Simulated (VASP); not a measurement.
# YAl3 (P1) in VASP: a series of runs, part 2 of 2

VASP 6.6.1. Earlier steps stand in the parts before.

### Step 4. Single point, r2SCAN

This run uses another cell than the first one, of 19.11 Å³/atom.

POSCAR reads:

```
YAl3
1.0
    4.1897897965     -0.0139932446      0.0498728454
   -0.0139932446      4.2318997467      0.0363603994
    0.0498728454      0.0363603994      4.3124435407
Y Al
1 3
Direct
    0.9679300000      0.9924900000      0.0080700000
    0.0011000000      0.5038100000      0.4990700000
    0.4781200000      0.4965600000      0.0003100000
    0.4772300000      0.9894000000      0.4893600000
```

INCAR.step1 reads:

```
SYSTEM = YAl3
PREC = Accurate
ENCUT = 520
ISMEAR = -1
SIGMA = 0.15
LREAL = .FALSE.
LASPH = .TRUE.
NELM = 60
NBANDS = 18
GGA = PE
ALGO = Normal
EDIFF = 1E-4
LWAVE = .TRUE.
LCHARG = .FALSE.
```

INCAR.step2 reads:

```
SYSTEM = YAl3
PREC = Accurate
ENCUT = 520
EDIFF = 1E-6
ISMEAR = -1
SIGMA = 0.15
LREAL = .FALSE.
LASPH = .TRUE.
NELM = 60
ALGO = Normal
ISIF = 2
LWAVE = .FALSE.
LCHARG = .TRUE.
METAGGA = R2SCAN
LMIXTAU = .TRUE.
LELF = .TRUE.
LVHAR = .TRUE.
NBANDS = 18
ISTART = 1
```

KPOINTS reads:

```
Automatic mesh
0
G
  4 4 4
  0 0 0
```

Started as:

```console
$ cat potpaw_PBE.64/Y_sv/POTCAR potpaw_PBE.64/Al/POTCAR > POTCAR
$ cp INCAR.step1 INCAR
$ mpirun -np 1 vasp_std > vasp.out
$ cp INCAR.step2 INCAR
$ mpirun -np 1 vasp_std > vasp.out
```

Run time: 51 s. Hardware: 1 thread of Intel Xeon 8481C, shared host; peak memory 0.22 GiB.

The run converged. Its results:

```
Free energy            : -42.1401 eV
Pressure               : 0.9 GPa
Largest force          : 0.947 eV/Å
Band gap on the k mesh : zero (bands 10 and 11 overlap by 2.72 eV)
```

Forces in eV/Å, atoms in the order of the input:
```
Y    0.605  0.324 -0.653
Al  -0.320 -0.319  0.211
Al  -0.154 -0.111 -0.041
Al  -0.131  0.106  0.483
```

Stress tensor (GPa, compression positive):
```
 2.26  0.48 -1.15
 0.48  1.01 -0.69
-1.15 -0.69 -0.63
```

Levels at points of the mesh, in eV from the Fermi level:
```csv
k point,band 6,band 7,band 8,band 9,band 10,band 11,band 12,band 13,band 14,band 15
"(0.00, 0.00, 0.00)",-3.12,-2.85,-1.87,-1.62,-1.44,1.73,1.80,1.92,1.96,4.42
"(0.50, 0.00, 0.00)",-7.19,-2.09,-1.89,-1.76,0.18,1.13,1.30,1.72,2.41,3.35
"(0.00, 0.50, 0.00)",-7.25,-2.09,-1.76,-1.73,0.25,1.11,1.35,1.70,2.41,3.18
"(0.50, 0.50, 0.00)",-5.34,-5.26,-4.25,-0.82,-0.75,0.92,1.37,3.02,3.05,3.29
"(0.00, 0.00, 0.50)",-7.30,-1.91,-1.79,-1.65,0.39,1.27,1.37,1.68,2.42,2.84
"(0.50, 0.00, 0.50)",-5.51,-5.25,-4.24,-0.75,-0.54,1.10,1.64,2.96,3.16,3.44
"(0.00, 0.50, 0.50)",-5.54,-5.35,-4.25,-0.63,-0.53,1.13,1.93,2.99,3.28,3.51
"(0.50, 0.50, 0.50)",-5.19,-4.94,-4.34,-2.64,-2.48,-2.33,1.92,3.98,4.23,5.90
```

Caveat: the k points lie up to 0.37 Å⁻¹ apart, too coarse for converged energies and pressures of a metal; the PAW data sets were made with another functional, which shifts forces and pressure a little.

### Step 5. Single point, r2SCAN

This run uses another cell than the first one, of 18.92 Å³/atom.

POSCAR reads:

```
YAl3
1.0
    4.1758469653     -0.0139466778      0.0497068780
   -0.0139466778      4.2178167815      0.0362393989
    0.0497068780      0.0362393989      4.2980925409
Y Al
1 3
Direct
    0.9679300000      0.9924900000      0.0080700000
    0.0011000000      0.5038100000      0.4990700000
    0.4781200000      0.4965600000      0.0003100000
    0.4772300000      0.9894000000      0.4893600000
```

INCAR.step1 reads:

```
SYSTEM = YAl3
ALGO     = Normal         ! electronic algorithm
EDIFF    = 1E-4           ! SCF threshold, eV
ENCUT    = 520            ! plane-wave cutoff, eV
GGA      = PE             ! functional
ISMEAR   = -1             ! smearing method
LASPH    = .TRUE.         ! aspherical terms in the spheres
LCHARG   = .FALSE.        ! write CHGCAR
LREAL    = .FALSE.        ! projectors in reciprocal space
LWAVE    = .TRUE.         ! write WAVECAR
NBANDS   = 18             ! bands
NELM     = 60             ! most SCF steps
PREC     = Accurate       ! precision mode
SIGMA    = 0.15           ! smearing width, eV
```

INCAR.step2 reads:

```
SYSTEM = YAl3
ALGO     = Normal         ! electronic algorithm
EDIFF    = 1E-7           ! SCF threshold, eV
ENCUT    = 520            ! plane-wave cutoff, eV
ISIF     = 2              ! what is computed and relaxed
ISMEAR   = -1             ! smearing method
ISTART   = 1            
LASPH    = .TRUE.         ! aspherical terms in the spheres
LCHARG   = .TRUE.         ! write CHGCAR
LELF     = .TRUE.         ! ELF
LMIXTAU  = .TRUE.       
LREAL    = .FALSE.        ! projectors in reciprocal space
LVHAR    = .TRUE.       
LWAVE    = .FALSE.        ! write WAVECAR
METAGGA  = R2SCAN         ! meta-GGA
NBANDS   = 18             ! bands
NELM     = 60             ! most SCF steps
PREC     = Accurate       ! precision mode
SIGMA    = 0.15           ! smearing width, eV
```

KPOINTS reads:

```
k-points
0
G
  4 4 4
  0 0 0
```

Started as:

```console
$ cat potpaw_PBE.64/Y_sv/POTCAR potpaw_PBE.64/Al/POTCAR > POTCAR
$ cp INCAR.step1 INCAR
$ mpirun -np 1 vasp_std > vasp.out
$ cp INCAR.step2 INCAR
$ mpirun -np 1 vasp_std > vasp.out
```

Wall time 80 s (1 thread of Intel Xeon 8481C, shared host); peak memory 0.22 GiB.

It converged, with:

* Free energy: -42.1340 eV
* Pressure: 1.7 GPa
* Largest force: 0.969 eV/Å
* Band gap on the k mesh: zero (bands 10 and 11 overlap by 2.76 eV)

Forces on the atoms (eV/Å):
```
Y    0.618  0.332 -0.669
Al  -0.333 -0.329  0.217
Al  -0.155 -0.115 -0.044
Al  -0.130  0.112  0.496
```

Stress tensor (GPa, compression positive):
```
 3.10  0.50 -1.20
 0.50  1.82 -0.73
-1.20 -0.73  0.11
```

Levels at points of the mesh, in eV from the Fermi level:
| k point | band 7 | band 8 | band 9 | band 10 | band 11 | band 12 | band 13 | band 14 |
| --- | --- | --- | --- | --- | --- | --- | --- | --- |
| (0.00, 0.00, 0.00) | -2.86 | -1.87 | -1.62 | -1.45 | 1.73 | 1.80 | 1.92 | 1.96 |
| (0.50, 0.00, 0.00) | -2.11 | -1.91 | -1.78 | 0.22 | 1.14 | 1.31 | 1.72 | 2.42 |
| (0.00, 0.50, 0.00) | -2.11 | -1.78 | -1.76 | 0.29 | 1.12 | 1.37 | 1.70 | 2.42 |
| (0.50, 0.50, 0.00) | -5.27 | -4.28 | -0.83 | -0.76 | 0.92 | 1.38 | 3.05 | 3.08 |
| (0.00, 0.00, 0.50) | -1.93 | -1.81 | -1.68 | 0.43 | 1.29 | 1.39 | 1.69 | 2.43 |
| (0.50, 0.00, 0.50) | -5.26 | -4.27 | -0.77 | -0.55 | 1.10 | 1.65 | 2.99 | 3.19 |
| (0.00, 0.50, 0.50) | -5.36 | -4.28 | -0.64 | -0.54 | 1.13 | 1.94 | 3.01 | 3.31 |
| (0.50, 0.50, 0.50) | -4.96 | -4.38 | -2.64 | -2.48 | -2.33 | 1.95 | 4.01 | 4.26 |

Caveat: the k points lie up to 0.38 Å⁻¹ apart, too coarse for converged energies and pressures of a metal; the PAW data sets were made with another functional, which shifts forces and pressure a little.

### Step 6. Overview

| cell | gap on the mesh (eV) | pressure (GPa) | largest force (eV/Å) |
| --- | --- | --- | --- |
| a = 4.183, b = 4.225, c = 4.306 Å, angles 89.0, 88.7, 90.4°, 4 atoms, atomic positions A | none | 1.3 | 0.98 |
| a = 4.183, b = 4.225, c = 4.306 Å, angles 89.0, 88.7, 90.4°, 4 atoms, atomic positions B | none | 1.3 | 0.94 |
| a = 4.190, b = 4.232, c = 4.313 Å, angles 89.0, 88.7, 90.4°, 4 atoms, atomic positions C | none | 0.9 | 0.95 |
| a = 4.176, b = 4.218, c = 4.299 Å, angles 89.0, 88.7, 90.4°, 4 atoms, atomic positions C | none | 1.7 | 0.97 |

Alike in all rows: task single point; level r2SCAN; potentials or basis VASP PAW PBE potentials, release 64 (Y_sv, Al); no spin polarisation; k mesh 4 × 4 × 4; cutoff (eV) 520; smearing fermi-dirac 0.15 eV.

Caveats: all runs use coarse meshes; the PAW data sets were made with another functional, which shifts forces and pressure a little.

Total energies depend on the potentials used, so only differences within one code and one set of settings carry meaning.
